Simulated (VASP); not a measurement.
# GaNi (Pm-3m) in VASP: single point with PBEsol+D3(BJ)

Aim: the single point of GaNi with PBEsol+D3(BJ).

Program: VASP 6.6.1. These are calculated values, not measurements. Logs are shortened: lines on timing, memory, paths and dates and some standing lists are left out, and cuts for length are marked.

### Step 1. The cell of the first run

Symmetry: Pm-3m, No. 221, cubic system. The conventional cell has a = 2.886 Å, b = 2.886 Å, c = 2.886 Å, α = 90.00°, β = 90.00°, γ = 90.00°. Ga (site symmetry m-3m) has 8 Ni at 2.50 Å and 6 Ga at 2.89 Å within 3.3 Å. Within 3.3 Å of Ni (site symmetry m-3m) lie 8 Ga at 2.50 Å and 6 Ni at 2.89 Å.

### Step 2. Single point, PBEsol+D3(BJ), collinear spin, ferromagnetic start

INCAR reads:

```
SYSTEM = GaNi
ALGO = Normal
EDIFF = 1E-6
ENCUT = 600
GGA = PS
GGA_COMPAT = .False.
ISIF = 2
ISMEAR = -1
ISPIN = 2
IVDW = 12
LASPH = .True.
LCHARG = .True.
LELF = .True.
LMAXMIX = 4
LORBIT = 11
LREAL = .False.
LVHAR = .True.
LWAVE = .False.
MAGMOM = 0 1
NBANDS = 22
NELM = 200
PREC = Accurate
SIGMA = 0.1
```

KPOINTS reads:

```
k-points
0
Gamma
  8 8 8
  0 0 0
```

POSCAR reads:

```
GaNi
1.0
    2.8860000000      0.0000000000      0.0000000000
    0.0000000000      2.8860000000      0.0000000000
    0.0000000000      0.0000000000      2.8860000000
Ga Ni
1 1
Direct
    0.0000000000      0.0000000000      0.0000000000
    0.5000000000      0.5000000000      0.5000000000
```

Potentials or basis: VASP PAW PBE potentials, release 64 (Ga_d, Ni).

On the command line:

```bash
$ cat potpaw_PBE.64/Ga_d/POTCAR potpaw_PBE.64/Ni/POTCAR > POTCAR
$ mpirun -np 1 vasp_std > vasp.out
```

OUTCAR:

```text
SYSTEM = GaNi
   EDIFF = 1E-6
   ENCUT = 600
   GGA = PS
   ISIF = 2
   ISMEAR = -1
   ISPIN = 2
   IVDW = 12
   LASPH = .True.
   LORBIT = 11
   LREAL = .False.
   NELM = 200
   PREC = Accurate
 IVDW          = 12

 ion  position               nearest neighbor table
   1  0.000  0.000  0.000-   2 2.50   2 2.50   2 2.50   2 2.50   2 2.50   2 2.50   2 2.50   2 2.50

   2  0.500  0.500  0.500-   1 2.50   1 2.50   1 2.50   1 2.50   1 2.50   1 2.50   1 2.50   1 2.50

  LATTYP: Found a simple cubic cell.
 ALAT       =     2.8860000000

  Lattice vectors:

 A1 = (   2.8860000000,   0.0000000000,   0.0000000000)
 A2 = (   0.0000000000,   2.8860000000,   0.0000000000)
 A3 = (   0.0000000000,   0.0000000000,   2.8860000000)

Analysis of symmetry for initial positions (statically):
=====================================================================
 Subroutine PRICEL returns:
 Original cell was already a primitive cell.

 Routine SETGRP: Setting up the symmetry group for a
 simple cubic supercell.

 Subroutine GETGRP returns: Found 48 space group operations
 (whereof 48 operations were pure point group operations)
 out of a pool of 48 trial point group operations.

The static configuration has the point symmetry O_h .

Analysis of symmetry for dynamics (positions and initial velocities):
=====================================================================
 Subroutine PRICEL returns:
 Original cell was already a primitive cell.

 Routine SETGRP: Setting up the symmetry group for a
 simple cubic supercell.

 Subroutine GETGRP returns: Found 48 space group operations
 (whereof 48 operations were pure point group operations)
 out of a pool of 48 trial point group operations.

The dynamic configuration has the point symmetry O_h .

Analysis of structural, dynamic, and magnetic symmetry:
=====================================================================
 Subroutine PRICEL returns:
 Original cell was already a primitive cell.

 Routine SETGRP: Setting up the symmetry group for a
 simple cubic supercell.

 Subroutine GETGRP returns: Found 48 space group operations
 (whereof 48 operations were pure point group operations)
 out of a pool of 48 trial point group operations.

The overall configuration has the point symmetry O_h .

 Subroutine INISYM returns: Found 48 space group operations
 (whereof 48 operations are pure point group operations),
 and found     1 'primitive' translations

----------------------------------------------------------------------------------------

                                     Primitive cell

[... 115 lines left out ...]
   GGA     = PS    functional components
   LHFCALC =     F    Hartree Fock is set to
   AEXX    =    0.0000 exact exchange contribution
   IVDW    =    12    specifies the selected vdW correction
   LEPSILON=     F    determine dielectric tensor
   LRPA    =     F    only Hartree local field effects (RPA)
 spin polarized calculation
  energy-cutoff  :      600.00
  volume of cell :       24.04
 maximum number of plane-waves:       840
 NGX is ok and might be reduce to    24
   NGX = 11   NGY = 11   NGZ = 11

 number of electron      23.0000032 magnetization       0.0249506

 number of electron      23.0000032 magnetization      -0.0005356

 Free energy of the ion-electron system (eV)
  ---------------------------------------------------
  ext. energy  EPLUGINS =         0.00000000
  ---------------------------------------------------
  free energy    TOTEN  =       -10.34635017 eV

  energy without entropy =      -10.31462017  energy(sigma->0) =      -10.33048517

 E-fermi :   9.2591     XC(G=0): -13.2424

 val. band max:        9.2220309797   @ k =   0.3750   0.2500   0.1250
 cond. band min:       9.2728526172   @ k =   0.5000   0.5000   0.2500
 fundamental gap:      0.0508216375
 Fermi energy:         9.2590538545

 spin component 1

 k-point     1 :       0.0000    0.0000    0.0000
  band No.  band energies     occupation
      1      -5.9135      1.00000
      2      -5.9135      1.00000
      3      -5.5745      1.00000
      4      -5.5745      1.00000
      5      -5.5745      1.00000
      6      -2.9119      1.00000
[... 589 lines left out ...]
     21      32.5178      0.00000
     22      36.2552      0.00000

 [... further k-points ...]

 spin component 2

 k-point     1 :       0.0000    0.0000    0.0000
  band No.  band energies     occupation
      1      -5.9133      1.00000
      2      -5.9133      1.00000
      3      -5.5743      1.00000
      4      -5.5743      1.00000
      5      -5.5743      1.00000
      6      -2.9118      1.00000
[... 589 lines left out ...]
     21      32.5180      0.00000
     22      36.2552      0.00000

 [... further k-points ...]

------------------------ aborting loop because EDIFF is reached ----------------------------------------

 Edisp (eV)   -0.84740

 E8    (eV) :    -0.5726

  FORCE on cell =-STRESS in cart. coord.  units (eV):
  Direction    XX          YY          ZZ          XY          YZ          ZX
  --------------------------------------------------------------------------------------
  -------------------------------------------------------------------------------------
  Total      -1.12148    -1.12148    -1.12148    -0.00000     0.00000     0.00000
  in kB     -74.75015   -74.75015   -74.75015    -0.00000     0.00000     0.00000
  external pressure =      -74.75 kB  Pullay stress =        0.00 kB

 VOLUME and BASIS-vectors are now :
 -----------------------------------------------------------------------------
  energy-cutoff  :      600.00
  volume of cell :       24.04
      direct lattice vectors                 reciprocal lattice vectors
     2.886000000  0.000000000  0.000000000     0.346500347  0.000000000  0.000000000
     0.000000000  2.886000000  0.000000000     0.000000000  0.346500347  0.000000000
     0.000000000  0.000000000  2.886000000     0.000000000  0.000000000  0.346500347

 POSITION                                       TOTAL-FORCE (eV/Angst)
 -----------------------------------------------------------------------------------
      0.00000      0.00000      0.00000         0.000000      0.000000      0.000000
      1.44300      1.44300      1.44300         0.000000      0.000000      0.000000
 -----------------------------------------------------------------------------------
    total drift:                                0.000000      0.000000     -0.000000

  FREE ENERGIE OF THE ION-ELECTRON SYSTEM (eV)
  ---------------------------------------------------
  free  energy   TOTEN  =       -11.1937503868 eV

  energy  without entropy=      -11.1620203845  energy(sigma->0) =      -11.17788539

 total charge

# of ion       s       p       d       tot
------------------------------------------
    1        0.839   0.873  10.039  11.751
    2        0.436   0.479   8.500   9.415
--------------------------------------------------
tot          1.274   1.352  18.539  21.165

 magnetization (x)

# of ion       s       p       d       tot
------------------------------------------
    1        0.000  -0.000   0.000   0.000
    2       -0.000   0.000  -0.000  -0.000
--------------------------------------------------
tot         -0.000   0.000   0.000  -0.000
```

stdout:

```text
POSCAR found type information on POSCAR GaNi
 POSCAR found :  2 types and       2 ions
 scaLAPACK will be used
 -----------------------------------------------------------------------------
|                                                                             |
|                                                                             |
|     You enforced a specific xc type in the INCAR file but a different       |
|     I HOPE YOU KNOW WHAT YOU ARE DOING!                                     |
|                                                                             |
 -----------------------------------------------------------------------------

 LDA part: xc-table for (Slater+PW92), standard interpolation
 POSCAR, INCAR and KPOINTS ok, starting setup
 FFT: planning ... GRIDC
 FFT: planning ... GRID_SOFT
 FFT: planning ... GRID
 WAVECAR not read
 entering main loop
```

It took 20 s on 1 thread of Intel Xeon Platinum 8375C at 2.90GHz (Ice Lake), shared host; peak memory 0.18 GiB.

Results:

| Property | Result |
| --- | --- |
| Free energy | -11.1938 eV |
| Pressure | -7.5 GPa |
| Net moment | 0.00 μB per cell |
| Valence electrons inside the program's atomic spheres | Ga 11.75; Ni 9.41 |
| Dispersion energy per atom | -0.424 eV |

Caveat: three body term missing; the PAW data sets were made with another functional, which shifts forces and pressure a little; pairwise dispersion overbinds metals, which lowers pressure and volume.
